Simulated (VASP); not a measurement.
# CuS (Fm-3m) in VASP: further runs

The runs below take CuS through single point, relaxation of cell and atoms, with r2SCAN.

Program: VASP 6.6.1. These are calculated values, not measurements. Logs are shortened: lines on timing, memory, paths and dates and some standing lists are left out, and cuts for length are marked.

## Step 1: The cell of the first run

It takes space group Fm-3m (No. 225, cubic). The conventional cell has a = 4.859 Å, b = 4.859 Å, c = 4.859 Å, α = 90.00°, β = 90.00°, γ = 90.00°. Cu (site symmetry m-3m) has 6 S at 2.43 Å within 3.2 Å. Within 3.2 Å of S (site symmetry m-3m) lie 6 Cu at 2.43 Å.

## Step 2: Single point, r2SCAN

File POSCAR:

```
CuS
1.0
    0.0000000000      2.4297407891      2.4297407891
    2.4297407891      0.0000000000      2.4297407891
    2.4297407891      2.4297407891      0.0000000000
Cu S
1 1
Direct
    0.0000000000      0.0000000000      0.0000000000
    0.5000000000      0.5000000000      0.5000000000
```

File INCAR.step1:

```
SYSTEM = CuS
PREC = Accurate ; ENCUT = 520
ISMEAR = -1 ; SIGMA = 0.1
LREAL = .FALSE. ; LASPH = .TRUE.
NELM = 80 ; NBANDS = 16
GGA = PE ; ALGO = Normal
EDIFF = 1E-4 ; LWAVE = .TRUE.
LCHARG = .FALSE.
```

File INCAR.step2:

```
SYSTEM = CuS
PREC = Accurate ; ENCUT = 520
EDIFF = 1E-6 ; ISMEAR = -1
SIGMA = 0.1 ; LREAL = .FALSE.
LASPH = .TRUE. ; NELM = 80
ALGO = Normal ; ISIF = 2
LWAVE = .FALSE. ; LCHARG = .FALSE.
METAGGA = R2SCAN ; LMIXTAU = .TRUE.
NBANDS = 16 ; ISTART = 1
```

File KPOINTS:

```
regular mesh
0
G
  15 15 15
  0 0 0
```

Potentials or basis: VASP PAW PBE potentials, release 64 (Cu, S).

Launch:

```
$ cat potpaw_PBE.64/Cu/POTCAR potpaw_PBE.64/S/POTCAR > POTCAR
$ cp INCAR.step1 INCAR
$ mpirun -np 1 vasp_std > vasp.out
$ cp INCAR.step2 INCAR
$ mpirun -np 1 vasp_std > vasp.out
```

OUTCAR:

```text
SYSTEM = CuS
   PREC = Accurate
   ENCUT = 520
   EDIFF = 1E-6
   ISMEAR = -1
   LREAL = .FALSE.
   LASPH = .TRUE.
   NELM = 80
   ISIF = 2
   METAGGA = R2SCAN
   ISTART = 1

 ion  position               nearest neighbor table
   1  0.000  0.000  0.000-   2 2.43   2 2.43   2 2.43   2 2.43   2 2.43   2 2.43
   2  0.500  0.500  0.500-   1 2.43   1 2.43   1 2.43   1 2.43   1 2.43   1 2.43

  LATTYP: Found a face centered cubic cell.
 ALAT       =     4.8594815782

  Lattice vectors:

 A1 = (   0.0000000000,   2.4297407891,   2.4297407891)
 A2 = (   2.4297407891,   0.0000000000,   2.4297407891)
 A3 = (   2.4297407891,   2.4297407891,   0.0000000000)

Analysis of symmetry for initial positions (statically):
=====================================================================
 Subroutine PRICEL returns:
 Original cell was already a primitive cell.

 Routine SETGRP: Setting up the symmetry group for a
 face centered cubic supercell.

 Subroutine GETGRP returns: Found 48 space group operations
 (whereof 48 operations were pure point group operations)
 out of a pool of 48 trial point group operations.

The static configuration has the point symmetry O_h .

Analysis of symmetry for dynamics (positions and initial velocities):
=====================================================================
 Subroutine PRICEL returns:
 Original cell was already a primitive cell.

 Routine SETGRP: Setting up the symmetry group for a
 face centered cubic supercell.

 Subroutine GETGRP returns: Found 48 space group operations
 (whereof 48 operations were pure point group operations)
 out of a pool of 48 trial point group operations.

The dynamic configuration has the point symmetry O_h .

 Subroutine INISYM returns: Found 48 space group operations
 (whereof 48 operations are pure point group operations),
 and found     1 'primitive' translations

----------------------------------------------------------------------------------------

                                     Primitive cell

  volume of cell :      28.6886

  direct lattice vectors                    reciprocal lattice vectors
     0.000000000  2.429740789  2.429740789    -0.205783268  0.205783268  0.205783268
     2.429740789  0.000000000  2.429740789     0.205783268 -0.205783268  0.205783268
     2.429740789  2.429740789  0.000000000     0.205783268  0.205783268 -0.205783268

  length of vectors
     3.436172377  3.436172377  3.436172377     0.356427076  0.356427076  0.356427076

  position of ions in fractional coordinates (direct lattice)
     0.000000000  0.000000000  0.000000000
     0.500000000  0.500000000  0.500000000

  ion indices of the primitive-cell ions
   primitive index   ion index
                 1           1
                 2           2

----------------------------------------------------------------------------------------

 KPOINTS: regular mesh

Automatic generation of k-mesh.
 Grid dimensions read from file:
 generate k-points for:   15   15   15

 Generating k-lattice:

  Cartesian coordinates                     Fractional coordinates (reciprocal lattice)
    -0.013718885  0.013718885  0.013718885     0.066666667  0.000000000  0.000000000
     0.013718885 -0.013718885  0.013718885     0.000000000  0.066666667  0.000000000
     0.013718885  0.013718885 -0.013718885     0.000000000  0.000000000  0.066666667

  Length of vectors
     0.023761805  0.023761805  0.023761805

  Shift w.r.t. Gamma in fractional coordinates (k-lattice)
     0.000000000  0.000000000  0.000000000

 Subroutine IBZKPT returns following result:
 ===========================================

 Found    120 irreducible k-points:

 Following reciprocal coordinates:
            Coordinates               Weight
  0.000000  0.000000  0.000000      1.000000
  0.066667  0.000000  0.000000      8.000000
  0.133333  0.000000  0.000000      8.000000
  0.200000  0.000000  0.000000      8.000000
  0.266667  0.000000  0.000000      8.000000
  0.333333  0.000000  0.000000      8.000000
[... 16 lines left out ...]
  0.133333  0.133333  0.000000      6.000000
  0.200000  0.133333  0.000000     24.000000
 [... further k-points ...]
   k-points           NKPTS =    120   k-points in BZ     NKDIM =    120   number of bands    NBANDS=     16
   number of dos      NEDOS =    301   number of ions     NIONS =      2
   total plane-waves  NPLWV =  21952
   dimension x,y,z NGX =    28 NGY =   28 NGZ =   28
   dimension x,y,z NGXF=    56 NGYF=   56 NGZF=   56
   ions per type =               1   1
   NGX,Y,Z   is equivalent  to a cutoff of  13.55, 13.55, 13.55 a.u.
   NGXF,Y,Z  is equivalent  to a cutoff of  27.09, 27.09, 27.09 a.u.
 SYSTEM =  CuS
   PREC   = accura    normal or accurate (medium, high low for compatibility)
   ISTART =      1    job   : 0-new  1-cont  2-samecut
   ICHARG =      0    charge: 1-file 2-atom 10-const
   ISPIN  =      1    spin polarized calculation?
   LNONCOLLINEAR =      F non collinear calculations
   LSORBIT =      F    spin-orbit coupling
   LASPH  =      T    aspherical Exc in radial PAW
   ENCUT  =  520.0 eV  38.22 Ry    6.18 a.u.   6.39  6.39  6.39*2*pi/ulx,y,z
   NELM   =     80;   NELMIN=  2; NELMDL=  0     # of ELM steps
   EDIFF  = 0.1E-05   stopping-criterion for ELM
   LREAL  =      F    real-space projection
   EDIFFG = 0.1E-04   stopping-criterion for IOM
   NSW    =      0    number of steps for IOM
   IBRION =     -1    ionic relax: 0-MD 1-quasi-New 2-CG
   NFREE  =      0    steps in history (QN), initial steepest desc. (CG)
   ISIF   =      2    stress and relaxation
   ISYM   =      2    0-nonsym 1-usesym 2-fastsym
   POTIM  = 0.5000    time-step for ionic-motion
   TEBEG  =    0.0;   TEEND  =   0.0 temperature during run
   PSTRESS=    0.0 pullay stress
   NELECT =      17.0000    total number of electrons
   NUPDOWN=      -1.0000    fix difference up-down
   EMIN   =  10.00;   EMAX   =-10.00  energy-range for DOS
   EFERMI =   0.00;   METHOD = LEGACY
   ISMEAR =    -1;   SIGMA  =   0.10  broadening in eV -4-tet -1-fermi 0-gaus
   EFERMI_NEDOS =   21; number of points for ismear=-14 and -15
   IALGO  =     38    algorithm
   IMIX   =      4    mixing-type and parameters
     AMIX     =   0.40;   BMIX     =  1.00
     AMIX_MAG =   1.60;   BMIX_MAG =  1.00
  volume/ion in A,a.u.               =      14.34        96.80
  Fermi-wavevector in a.u.,A,eV,Ry     =   1.375059  2.598484 25.725706  1.890786
  Thomas-Fermi vector in A             =   2.500429
   LORBIT       =      0    0 simple, 1 ext, 2 COOP (PROOUT), +10 PAW based schemes
   METAGGA = R2SCAN    functional components
   LHFCALC =     F    Hartree Fock is set to
   AEXX    =    0.0000 exact exchange contribution
   IVDW    =     0    specifies the selected vdW correction
   LEPSILON=     F    determine dielectric tensor
   LRPA    =     F    only Hartree local field effects (RPA)
 non-spin polarized calculation
  energy-cutoff  :      520.00
  volume of cell :       28.69
 maximum number of plane-waves:       787
 NGX is ok and might be reduce to    28
   NGX = 13   NGY = 13   NGZ = 13

 number of electron      16.9999986 magnetization

 Free energy of the ion-electron system (eV)
  ---------------------------------------------------
  ext. energy  EPLUGINS =         0.00000000
  ---------------------------------------------------
  free energy    TOTEN  =       -19.20926584 eV

  energy without entropy =      -19.17585251  energy(sigma->0) =      -19.19255918

 E-fermi :   6.8621     XC(G=0): -12.1286

 val. band max:        6.8613170916   @ k =  -0.2667   0.3333   0.0667
 cond. band min:       6.8855827683   @ k =  -0.4667   0.1333   0.0000
 fundamental gap:      0.0242656767
 Fermi energy:         6.8620649916

 k-point     1 :       0.0000    0.0000    0.0000
  band No.  band energies     occupation
      1      -8.6625      2.00000
      2       3.8034      2.00000
      3       3.8035      2.00000
      4       3.8035      2.00000
      5       3.8315      2.00000
      6       3.8315      2.00000
[... 8 lines left out ...]
     15      20.6092      0.00000
     16      20.7413      0.00000

 k-point     2 :       0.0667    0.0000    0.0000
  band No.  band energies     occupation
      1      -8.6014      2.00000
      2       3.7152      2.00000
      3       3.7153      2.00000
      4       3.7318      2.00000
      5       3.8256      2.00000
      6       3.8256      2.00000
[... 8 lines left out ...]
     15      19.6749      0.00000
     16      21.1453      0.00000

 k-point     3 :       0.1333    0.0000    0.0000
  band No.  band energies     occupation
      1      -8.4218      2.00000
      2       3.4207      2.00000
      3       3.4508      2.00000
      4       3.4509      2.00000
      5       3.8750      2.00000
      6       3.8751      2.00000
[... 8 lines left out ...]
     15      18.7974      0.00000
     16      21.1115      0.00000

 k-point     4 :       0.2000    0.0000    0.0000
  band No.  band energies     occupation
      1      -8.1349      2.00000
      2       2.6950      2.00000
      3       3.1398      2.00000
      4       3.1398      2.00000
      5       3.9501      2.00000
      6       3.9501      2.00000
[... 8 lines left out ...]
     15      18.8204      0.00000
     16      20.8269      0.00000
[... 324 lines left out ...]
 k-point    22 :      -0.0667    0.0667    0.0000
  band No.  band energies     occupation
      1      -8.5011      2.00000
      2       3.5055      2.00000
      3       3.5237      2.00000
      4       3.6678      2.00000
      5       3.8334      2.00000
      6       3.8727      2.00000
[... 8 lines left out ...]
     15      19.6856      0.00000
     16      21.6136      0.00000

 k-point    23 :       0.1333    0.1333    0.0000
  band No.  band energies     occupation
      1      -8.3452      2.00000
      2       2.9254      2.00000
      3       3.6908      2.00000
      4       3.6909      2.00000
      5       3.7305      2.00000
      6       3.8670      2.00000
[... 8 lines left out ...]
     15      20.8995      0.00000
     16      22.9800      0.00000

 k-point    24 :       0.2000    0.1333    0.0000
  band No.  band energies     occupation
      1      -8.1379      2.00000
      2       2.5144      2.00000
      3       3.4742      2.00000
      4       3.5214      2.00000
      5       3.7878      2.00000
      6       3.9373      2.00000
[... 8 lines left out ...]
     15      20.7041      0.00000
     16      22.8545      0.00000

 [... further k-points ...]
[... 5 lines left out ...]
  --------------------------------------------------------------------------------------
  -------------------------------------------------------------------------------------
  Total        0.0196253      0.0196253      0.0196253      0.0000000     -0.0000000      0.0000000
  in kB        1.0960157      1.0960157      1.0960157      0.0000000     -0.0000000      0.0000000
  external PRESSURE =       1.0960157 kB  Pullay stress =       0.0000000 kB

 VOLUME and BASIS-vectors are now :
 -----------------------------------------------------------------------------
  energy-cutoff  :      520.00
  volume of cell :       28.69
      direct lattice vectors                 reciprocal lattice vectors
     0.000000000  2.429740789  2.429740789    -0.205783268  0.205783268  0.205783268
     2.429740789  0.000000000  2.429740789     0.205783268 -0.205783268  0.205783268
     2.429740789  2.429740789  0.000000000     0.205783268  0.205783268 -0.205783268

 POSITION                                       TOTAL-FORCE (eV/Angst)
 -----------------------------------------------------------------------------------
      0.00000      0.00000      0.00000         0.000000     -0.000000      0.000000
      2.42974      2.42974      2.42974        -0.000000      0.000000     -0.000000
 -----------------------------------------------------------------------------------
    total drift:                               -0.000000      0.000000      0.000000

  FREE ENERGIE OF THE ION-ELECTRON SYSTEM (eV)
  ---------------------------------------------------
  free  energy   TOTEN  =       -19.2092658388 eV

  energy  without entropy=      -19.1758525146  energy(sigma->0) =      -19.19255918
```

It took 4.7 min on 1 thread of Oxide Virtual Turin-like, shared host; peak memory 0.17 GiB.

Results:

```
Free energy            : -19.2093 eV
Pressure               : 0.1 GPa
Band gap on the k mesh : zero (an odd number of electrons rules out a gap without spin polarisation)
```

Levels at points of the mesh, in eV from the Fermi level:
```csv
k point,band 6,band 7,band 8,band 9,band 10,band 11,band 12,band 13
"(0.00, 0.00, 0.00)",-3.03,-0.92,-0.92,-0.92,4.63,10.19,10.19,10.19
```

Caveat: the PAW data sets were made with another functional, which shifts forces and pressure a little.

## Step 3: Relaxation of cell and atoms, r2SCAN

This run uses another cell than the first one, of 14.53 Å³/atom.

File POSCAR:

```
CuS
1.0
    0.0000000000      2.4399030000      2.4399030000
    2.4399030000      0.0000000000      2.4399030000
    2.4399030000      2.4399030000      0.0000000000
Cu S
1 1
Direct
    0.0000000000      0.0000000000      0.0000000000
    0.5000000000      0.5000000000      0.5000000000
```

File INCAR.step1:

```
PREC = Accurate
ENCUT = 600
ISMEAR = -1
SIGMA = 0.1
LREAL = False
LASPH = True
NELM = 100
GGA = PE
ALGO = Normal
EDIFF = 1E-4
LWAVE = True
LCHARG = False
```

File INCAR.step2:

```
PREC = Accurate
ENCUT = 600
EDIFF = 1E-6
ISMEAR = -1
SIGMA = 0.1
LREAL = False
LASPH = True
NELM = 100
ALGO = Normal
ISIF = 3
LWAVE = False
LCHARG = False
METAGGA = R2SCAN
LMIXTAU = True
IBRION = 2
NSW = 80
EDIFFG = -0.01
ISTART = 1
```

File KPOINTS:

```
regular mesh
0
Gamma
  15 15 15
```

Potentials or basis: VASP PAW PBE potentials, release 64 (Cu, S).

Launch:

```
$ cat potpaw_PBE.64/Cu/POTCAR potpaw_PBE.64/S/POTCAR > POTCAR
$ cp INCAR.step1 INCAR
$ mpirun -np 1 vasp_std > vasp.out
$ cp INCAR.step2 INCAR
$ mpirun -np 1 vasp_std > vasp.out
```

Run time: 10 min. Hardware: 1 thread of Oxide Virtual Turin-like, shared host; peak memory 0.18 GiB.

It converged, with:

* Free energy: -19.2098 eV
* Relaxed volume: 14.40 Å³/atom
* Relaxed cell: a = 3.441 Å, b = 3.441 Å, c = 3.441 Å, α = 60.00°, β = 60.00°, γ = 60.00°
* Space group after relaxing (to 0.1 Å): Fm-3m (No. 225)
* Energy gained by relaxing: 0.6 meV/atom
* Ionic steps: 5
* Pressure after relaxing: -0.1 GPa
* Band gap on the k mesh: zero (an odd number of electrons rules out a gap without spin polarisation)

The path:
```tsv
step	energy change (eV)	largest force (eV/Å)	pressure (GPa)	volume (Å³)
1	0.0000	0.0000	-1.25	29.05
2	-0.0011	0.0000	-0.15	28.57
3	-0.0008	0.0000	0.96	28.51
4	-0.0010	0.0000	0.64	28.57
5	-0.0012	0.0000	-0.06	28.80
```

Final structure:
```cif
data_structure
_symmetry_space_group_name_H-M 'P 1'
_symmetry_Int_Tables_number 1
_cell_length_a 3.4408
_cell_length_b 3.4408
_cell_length_c 3.4408
_cell_angle_alpha 60.000
_cell_angle_beta 60.000
_cell_angle_gamma 60.000
_cell_volume 28.80
loop_
_atom_site_label
_atom_site_type_symbol
_atom_site_fract_x
_atom_site_fract_y
_atom_site_fract_z
_atom_site_occupancy
Cu1 Cu 0.00000 0.00000 0.00000 1
S1 S 0.50000 0.50000 0.50000 1
```

Levels at points of the mesh, in eV from the Fermi level:
```
           k point  band 6  band 7  band 8  band 9  band 10  band 11  band 12
(0.00, 0.00, 0.00)   -3.01   -0.92   -0.92   -0.92     4.60    10.19    10.19
```

Caveat: the PAW data sets were made with another functional, which shifts forces and pressure a little. With open d or f shells a metallic result of r2SCAN can be an artefact of self-interaction; +U or a hybrid may open a gap.

The gap in the log of VASP goes by the Fermi energy; the results here count the filled bands.